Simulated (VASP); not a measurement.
Here is a VASP 6.6.1 calculation.

The input INCAR:

```
PREC     = Accurate       # precision mode
ENCUT    = 520            # plane-wave cutoff, eV
EDIFF    = 1E-6           # SCF threshold, eV
ISMEAR   = -1             # smearing method
SIGMA    = 0.1            # smearing width, eV
LREAL    = F              # projectors in reciprocal space
LASPH    = T              # aspherical terms in the spheres
NELM     = 80             # most SCF steps
ALGO     = Normal         # electronic algorithm
ISIF     = 2              # what is computed and relaxed
LWAVE    = F              # write WAVECAR
LCHARG   = F              # write CHGCAR
GGA      = PS             # functional
NBANDS   = 30             # bands
```

The input KPOINTS:

```
Automatic mesh
0
Gamma
  6 6 6
```

Contents of POSCAR:

```
BiPd3
1.0
    0.0000000000      3.2369570579      3.2369570579
    3.2369570579      0.0000000000      3.2369570579
    3.2369570579      3.2369570579      0.0000000000
Bi Pd
1 3
Direct
    0.5000000000      0.5000000000      0.5000000000
    0.7500000000      0.7500000000      0.7500000000
    0.2500000000      0.2500000000      0.2500000000
    0.0000000000      0.0000000000      0.0000000000
```

Potentials or basis: VASP PAW PBE potentials, release 64 (Bi_d, Pd).

Run with:

```console
$ cat potpaw_PBE.64/Bi_d/POTCAR potpaw_PBE.64/Pd/POTCAR > POTCAR
$ mpirun -np 1 vasp_std > vasp.out
```

**Question.** What does it give for the band gap on the k mesh?

**Answer.** None (metal or under the smearing width).

**Question.** Estimate the pressure.

**Answer.** 0.0 GPa.

Caveat: the PAW data sets were made with another functional, which shifts forces and pressure a little; spin-orbit coupling is left out, which moves the levels of the heavy elements.

The PBEsol single point behind this (4 atoms in its input) needed 25 s of wall time on one MPI rank of AMD EPYC 9R45 (Zen 5). The host was shared, so the time is rough.
